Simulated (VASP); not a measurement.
# PW (Pnma) in VASP: a series of runs, part 2 of 2

VASP 6.6.1. Earlier steps stand in the parts before.

## 4. Single point, PBEsol (13.42 Å³/atom)

This run uses another cell than the first one, of 13.42 Å³/atom.

File INCAR:

```
SYSTEM = PW
PREC = Accurate
ENCUT = 520
EDIFF = 1E-7
ISMEAR = 0
SIGMA = 0.1
LREAL = .False.
LASPH = .True.
NELM = 60
ALGO = Fast
ISIF = 2
LWAVE = .False.
LCHARG = .False.
GGA = PS
NBANDS = 48
```

File KPOINTS:

```
Automatic mesh
0
Gamma
  6 12 6
  0 0 0
```

File POSCAR:

```
PW
1.0
    5.5683859108      0.0000000000      0.0000000000
    0.0000000000      3.1272814225      0.0000000000
    0.0000000000      0.0000000000      6.1658649841
P W
4 4
Direct
    0.8229237013      0.7500000000      0.5615891887
    0.1770762987      0.2500000000      0.4384108113
    0.6770762987      0.2500000000      0.0615891887
    0.3229237013      0.7500000000      0.9384108113
   -0.0128077435      0.7500000000      0.1883767415
    0.0128077435      0.2500000000      0.8116232585
    0.5128077435      0.2500000000      0.6883767415
    0.4871922565      0.7500000000      0.3116232585
```

Started as:

```bash
$ cat potpaw_PBE.64/P/POTCAR potpaw_PBE.64/W_sv/POTCAR > POTCAR
$ mpirun -np 1 vasp_std > vasp.out
```

Run time: 21 min. Hardware: 1 thread of Oxide Virtual Turin-like, shared host; peak memory 0.47 GiB.

Results (log left out):

- Free energy: -81.5971 eV
- Pressure: 17.3 GPa
- Largest force: 0.011 eV/Å
- Band gap on the k mesh: zero (bands 38 and 39 overlap by 1.56 eV)

Forces in eV/Å, atoms in the order of the input:
```
P    0.011  0.000 -0.002
P   -0.011  0.000  0.002
P   -0.011  0.000 -0.002
P    0.011  0.000  0.002
W   -0.001  0.000  0.010
W    0.001  0.000 -0.010
W    0.001  0.000  0.010
W   -0.001  0.000 -0.010
```

Levels at points of the mesh, in eV from the Fermi level:
| k point | band 36 | band 37 | band 38 | band 39 | band 40 | band 41 |
| --- | --- | --- | --- | --- | --- | --- |
| (0.00, 0.00, 0.00) | -1.13 | -0.93 | -0.77 | -0.30 | 0.63 | 1.12 |
| (0.50, 0.00, 0.00) | -1.59 | -0.42 | -0.42 | 0.77 | 0.77 | 1.48 |
| (0.00, 0.50, 0.00) | -2.72 | -0.43 | -0.43 | -0.06 | -0.06 | 2.61 |
| (0.50, 0.50, 0.00) | -2.69 | 1.04 | 1.04 | 1.04 | 1.04 | 2.85 |
| (0.00, 0.00, 0.50) | -2.09 | -1.48 | -1.48 | 0.02 | 0.02 | 1.23 |
| (0.50, 0.00, 0.50) | -1.86 | -0.70 | -0.70 | 0.41 | 0.41 | 0.84 |
| (0.00, 0.50, 0.50) | -1.95 | -0.79 | -0.79 | 0.62 | 0.62 | 2.66 |
| (0.50, 0.50, 0.50) | -2.29 | 0.30 | 0.30 | 0.30 | 0.30 | 2.38 |

Caveat: the cell stands under pressure; the PAW data sets were made with another functional, which shifts forces and pressure a little; spin-orbit coupling is left out, which moves the levels of the heavy elements.

## 5. Single point, PBEsol (13.85 Å³/atom)

This run uses another cell than the first one, of 13.85 Å³/atom.

File INCAR:

```
ALGO = Fast ; EDIFF = 1E-7
ENCUT = 520 ; GGA = PS
ISIF = 2 ; ISMEAR = 0
LASPH = T ; LCHARG = F
LREAL = F ; LWAVE = F
NBANDS = 48 ; NELM = 80
PREC = Accurate ; SIGMA = 0.1
```

File KPOINTS:

```
k-points
0
Gamma
  6 12 6
```

File POSCAR:

```
PW
1.0
    5.6283465400      0.0000000000      0.0000000000
    0.0000000000      3.1781396756      0.0000000000
    0.0000000000      0.0000000000      6.1941308115
P W
4 4
Direct
    0.8205162127      0.7500000000      0.5633643036
    0.1794837873      0.2500000000      0.4366356964
    0.6794837873      0.2500000000      0.0633643036
    0.3205162127      0.7500000000      0.9366356964
   -0.0130920260      0.7500000000      0.1882070712
    0.0130920260      0.2500000000      0.8117929288
    0.5130920260      0.2500000000      0.6882070712
    0.4869079740      0.7500000000      0.3117929288
```

Potentials or basis: VASP PAW PBE potentials, release 64 (P, W_sv).

Started as:

```bash
$ cat potpaw_PBE.64/P/POTCAR potpaw_PBE.64/W_sv/POTCAR > POTCAR
$ mpirun -np 1 vasp_std > vasp.out
```

OUTCAR:

```text
EDIFF = 1E-7
   ENCUT = 520
   GGA = PS
   ISIF = 2
   ISMEAR = 0
   LASPH = T
   LREAL = F
   NELM = 80
   PREC = Accurate

 ion  position               nearest neighbor table
   1  0.821  0.750  0.563-   8 2.44   6 2.46   6 2.46   7 2.47   7 2.47   5 2.51   2 2.69   2 2.69

   2  0.179  0.250  0.437-   7 2.44   5 2.46   5 2.46   8 2.47   8 2.47   6 2.51   1 2.69   1 2.69

   3  0.679  0.250  0.063-   6 2.44   8 2.46   8 2.46   5 2.47   5 2.47   7 2.51   4 2.69   4 2.69

   4  0.321  0.750  0.937-   5 2.44   7 2.46   7 2.46   6 2.47   6 2.47   8 2.51   3 2.69   3 2.69

   5  0.987  0.750  0.188-   4 2.44   2 2.46   2 2.46   3 2.47   3 2.47   1 2.51   6 2.83   6 2.83
                             8 2.92   8 2.92
   6  0.013  0.250  0.812-   3 2.44   1 2.46   1 2.46   4 2.47   4 2.47   2 2.51   5 2.83   5 2.83
                             7 2.92   7 2.92
   7  0.513  0.250  0.688-   2 2.44   4 2.46   4 2.46   1 2.47   1 2.47   3 2.51   8 2.83   8 2.83
                             6 2.92   6 2.92
   8  0.487  0.750  0.312-   1 2.44   3 2.46   3 2.46   2 2.47   2 2.47   4 2.51   7 2.83   7 2.83
                             5 2.92   5 2.92

  LATTYP: Found a simple orthorhombic cell.
 ALAT       =     3.1781396756
 B/A-ratio  =     1.7709563186
 C/A-ratio  =     1.9489800461

  Lattice vectors:

 A1 = (   0.0000000000,  -3.1781396756,   0.0000000000)
 A2 = (   5.6283465400,   0.0000000000,   0.0000000000)
 A3 = (   0.0000000000,   0.0000000000,   6.1941308115)

Analysis of symmetry for initial positions (statically):
=====================================================================
 Subroutine PRICEL returns:
 Original cell was already a primitive cell.

 Routine SETGRP: Setting up the symmetry group for a
 simple orthorhombic supercell.

 Subroutine GETGRP returns: Found  8 space group operations
 (whereof  2 operations were pure point group operations)
 out of a pool of  8 trial point group operations.

The static configuration has the point symmetry S_2 .
 The point group associated with its full space group is D_2h.

Analysis of symmetry for dynamics (positions and initial velocities):
=====================================================================
 Subroutine PRICEL returns:
 Original cell was already a primitive cell.

 Routine SETGRP: Setting up the symmetry group for a
 simple orthorhombic supercell.

 Subroutine GETGRP returns: Found  8 space group operations
 (whereof  2 operations were pure point group operations)
 out of a pool of  8 trial point group operations.

The dynamic configuration has the point symmetry S_2 .
 The point group associated with its full space group is D_2h.

 Subroutine INISYM returns: Found  8 space group operations
 (whereof  2 operations are pure point group operations),
 and found     1 'primitive' translations

----------------------------------------------------------------------------------------

                                     Primitive cell

  volume of cell :     110.7986

  direct lattice vectors                    reciprocal lattice vectors
     5.628346540  0.000000000  0.000000000     0.177672073  0.000000000  0.000000000
     0.000000000  3.178139676  0.000000000     0.000000000  0.314649481  0.000000000
[... 76 lines left out ...]
  0.333333  0.416667  0.000000      4.000000
  0.500000  0.416667  0.000000      2.000000
 [... further k-points ...]
   k-points           NKPTS =    112   k-points in BZ     NKDIM =    112   number of bands    NBANDS=     48
   number of dos      NEDOS =    301   number of ions     NIONS =      8
   total plane-waves  NPLWV =  48384
   dimension x,y,z NGX =    42 NGY =   24 NGZ =   48
   dimension x,y,z NGXF=    84 NGYF=   48 NGZF=   96
   ions per type =               4   4
   NGX,Y,Z   is equivalent  to a cutoff of  12.41, 12.55, 12.88 a.u.
   NGXF,Y,Z  is equivalent  to a cutoff of  24.81, 25.11, 25.77 a.u.
 SYSTEM =  unknown system
   PREC   = accura    normal or accurate (medium, high low for compatibility)
   ISTART =      0    job   : 0-new  1-cont  2-samecut
   ICHARG =      2    charge: 1-file 2-atom 10-const
   ISPIN  =      1    spin polarized calculation?
   LNONCOLLINEAR =      F non collinear calculations
   LSORBIT =      F    spin-orbit coupling
   LASPH  =      T    aspherical Exc in radial PAW
   ENCUT  =  520.0 eV  38.22 Ry    6.18 a.u.  10.46  5.91 11.52*2*pi/ulx,y,z
   NELM   =     80;   NELMIN=  2; NELMDL= -5     # of ELM steps
   EDIFF  = 0.1E-06   stopping-criterion for ELM
   LREAL  =      F    real-space projection
   EDIFFG = 0.1E-05   stopping-criterion for IOM
   NSW    =      0    number of steps for IOM
   IBRION =     -1    ionic relax: 0-MD 1-quasi-New 2-CG
   NFREE  =      0    steps in history (QN), initial steepest desc. (CG)
   ISIF   =      2    stress and relaxation
   ISYM   =      2    0-nonsym 1-usesym 2-fastsym
   POTIM  = 0.5000    time-step for ionic-motion
   TEBEG  =    0.0;   TEEND  =   0.0 temperature during run
   PSTRESS=    0.0 pullay stress
   NELECT =      76.0000    total number of electrons
   NUPDOWN=      -1.0000    fix difference up-down
   EMIN   =  10.00;   EMAX   =-10.00  energy-range for DOS
   EFERMI =   0.00;   METHOD = LEGACY
   ISMEAR =     0;   SIGMA  =   0.10  broadening in eV -4-tet -1-fermi 0-gaus
   EFERMI_NEDOS =   21; number of points for ismear=-14 and -15
   IALGO  =     68    algorithm
   IMIX   =      4    mixing-type and parameters
     AMIX     =   0.40;   BMIX     =  1.00
     AMIX_MAG =   1.60;   BMIX_MAG =  1.00
  volume/ion in A,a.u.               =      13.85        93.46
  Fermi-wavevector in a.u.,A,eV,Ry     =   1.443781  2.728350 28.361390  2.084503
  Thomas-Fermi vector in A             =   2.562150
   LORBIT       =      0    0 simple, 1 ext, 2 COOP (PROOUT), +10 PAW based schemes
   GGA     = PS    functional components
   LHFCALC =     F    Hartree Fock is set to
   AEXX    =    0.0000 exact exchange contribution
   IVDW    =     0    specifies the selected vdW correction
   LEPSILON=     F    determine dielectric tensor
   LRPA    =     F    only Hartree local field effects (RPA)
 non-spin polarized calculation
 RMM-DIIS sequential band-by-band and
 Gauss-broadening in eV      SIGMA  =   0.10
  energy-cutoff  :      520.00
  volume of cell :      110.80
 maximum number of plane-waves:      3028
 NGX is ok and might be reduce to    42
   NGX = 21   NGY = 11   NGZ = 23

 number of electron      75.9999995 magnetization

 Free energy of the ion-electron system (eV)
  ---------------------------------------------------
  ext. energy  EPLUGINS =         0.00000000
  ---------------------------------------------------
  free energy    TOTEN  =       -81.86705245 eV

  energy without entropy =      -81.85100137  energy(sigma->0) =      -81.85902691

 E-fermi :  11.9724     XC(G=0): -13.0782

 val. band max:       11.9652162538   @ k =   0.0000   0.2500   0.1667
 cond. band min:      11.9783195069   @ k =   0.3333   0.5000   0.5000
 fundamental gap:      0.0131032531
 Fermi energy:        11.9724189045

 k-point     1 :       0.0000    0.0000    0.0000
  band No.  band energies     occupation
      1     -62.2114      2.00000
      2     -62.1829      2.00000
      3     -62.1697      2.00000
      4     -62.1415      2.00000
      5     -26.8566      2.00000
      6     -26.7875      2.00000
[... 1213 lines left out ...]
     47      15.6022      0.00000
     48      15.6022      0.00000

 [... further k-points ...]

------------------------ aborting loop because EDIFF is reached ----------------------------------------

  FORCE on cell =-STRESS in cart. coord.  units (eV):
  Direction    XX          YY          ZZ          XY          YZ          ZX
  --------------------------------------------------------------------------------------
  -------------------------------------------------------------------------------------
  Total        5.6629562      5.6180411      5.6143488     -0.0000000      0.0000000      0.0000000
  in kB       81.8878747     81.2383906     81.1849995     -0.0000000      0.0000000      0.0000000
  external PRESSURE =      81.4370883 kB  Pullay stress =       0.0000000 kB

 VOLUME and BASIS-vectors are now :
 -----------------------------------------------------------------------------
  energy-cutoff  :      520.00
  volume of cell :      110.80
      direct lattice vectors                 reciprocal lattice vectors
     5.628346540  0.000000000  0.000000000     0.177672073  0.000000000  0.000000000
     0.000000000  3.178139676  0.000000000     0.000000000  0.314649481  0.000000000
     0.000000000  0.000000000  6.194130812     0.000000000  0.000000000  0.161443152

 POSITION                                       TOTAL-FORCE (eV/Angst)
 -----------------------------------------------------------------------------------
      4.61815      2.38360      3.48955         0.010660      0.000000     -0.001077
      1.01020      0.79453      2.70458        -0.010660      0.000000      0.001077
      3.82437      0.79453      0.39249        -0.010660      0.000000     -0.001077
      1.80398      2.38360      5.80164         0.010660      0.000000      0.001077
      5.55466      2.38360      1.16578        -0.001363      0.000000      0.007844
      0.07369      0.79453      5.02835         0.001363      0.000000     -0.007844
      2.88786      0.79453      4.26284         0.001363     -0.000000      0.007844
      2.74049      2.38360      1.93129        -0.001363      0.000000     -0.007844
 -----------------------------------------------------------------------------------
    total drift:                                0.000000     -0.000000     -0.000000

  FREE ENERGIE OF THE ION-ELECTRON SYSTEM (eV)
  ---------------------------------------------------
  free  energy   TOTEN  =       -81.8670524504 eV

  energy  without entropy=      -81.8510013650  energy(sigma->0) =      -81.85902691
```

Run time: 14 min. Hardware: 1 thread of Oxide Virtual Turin-like, shared host; peak memory 0.48 GiB.

What came out:

```yaml
Free_energy: -81.8671 eV
Pressure: 8.1 GPa
Largest_force: 0.011 eV/Å
Band_gap_on_the_k_mesh: zero (bands 38 and 39 overlap by 1.45 eV)
```

Forces in eV/Å, atoms in the order of the input:
```
P    0.011  0.000 -0.001
P   -0.011  0.000  0.001
P   -0.011  0.000 -0.001
P    0.011  0.000  0.001
W   -0.001  0.000  0.008
W    0.001  0.000 -0.008
W    0.001  0.000  0.008
W   -0.001  0.000 -0.008
```

Levels at points of the mesh, in eV from the Fermi level:
```
           k point  band 36  band 37  band 38  band 39  band 40  band 41
(0.00, 0.00, 0.00)    -1.02    -0.89    -0.81    -0.42     0.57     1.03
(0.50, 0.00, 0.00)    -1.46    -0.49    -0.49     0.66     0.66     1.42
(0.00, 0.50, 0.00)    -2.68    -0.39    -0.39    -0.05    -0.05     2.36
(0.50, 0.50, 0.00)    -2.65     1.01     1.01     1.01     1.01     2.61
(0.00, 0.00, 0.50)    -1.94    -1.46    -1.46     0.06     0.06     1.10
(0.50, 0.00, 0.50)    -1.72    -0.77    -0.77     0.40     0.40     0.81
(0.00, 0.50, 0.50)    -1.90    -0.64    -0.64     0.59     0.59     2.50
(0.50, 0.50, 0.50)    -2.22     0.34     0.34     0.34     0.34     2.31
```

Caveat: the cell stands under pressure; the PAW data sets were made with another functional, which shifts forces and pressure a little; spin-orbit coupling is left out, which moves the levels of the heavy elements.

## 6. The runs side by side

| cell | gap on the mesh (eV) | pressure (GPa) | largest force (eV/Å) |
| --- | --- | --- | --- |
| a = 5.443, b = 3.025, c = 6.106 Å, 8 atoms, atomic positions A | none | 40.8 | 0.02 |
| a = 5.507, b = 3.076, c = 6.136 Å, 8 atoms, atomic positions B | none | 28.0 | 0.01 |
| a = 5.568, b = 3.127, c = 6.166 Å, 8 atoms, atomic positions C | none | 17.3 | 0.01 |
| a = 5.628, b = 3.178, c = 6.194 Å, 8 atoms, atomic positions D | none | 8.1 | 0.01 |

Alike in all rows: task single point; level PBEsol; potentials or basis VASP PAW PBE potentials, release 64 (P, W_sv); no spin polarisation; k mesh 6 × 12 × 6; cutoff (eV) 520; smearing gaussian 0.1 eV.

Caveats: the cell stands under pressure; the PAW data sets were made with another functional, which shifts forces and pressure a little; spin-orbit coupling is left out, which moves the levels of the heavy elements.

Total energies depend on the potentials used, so only differences within one code and one set of settings carry meaning.

The gap in the log of VASP goes by the Fermi energy; the results here count the filled bands.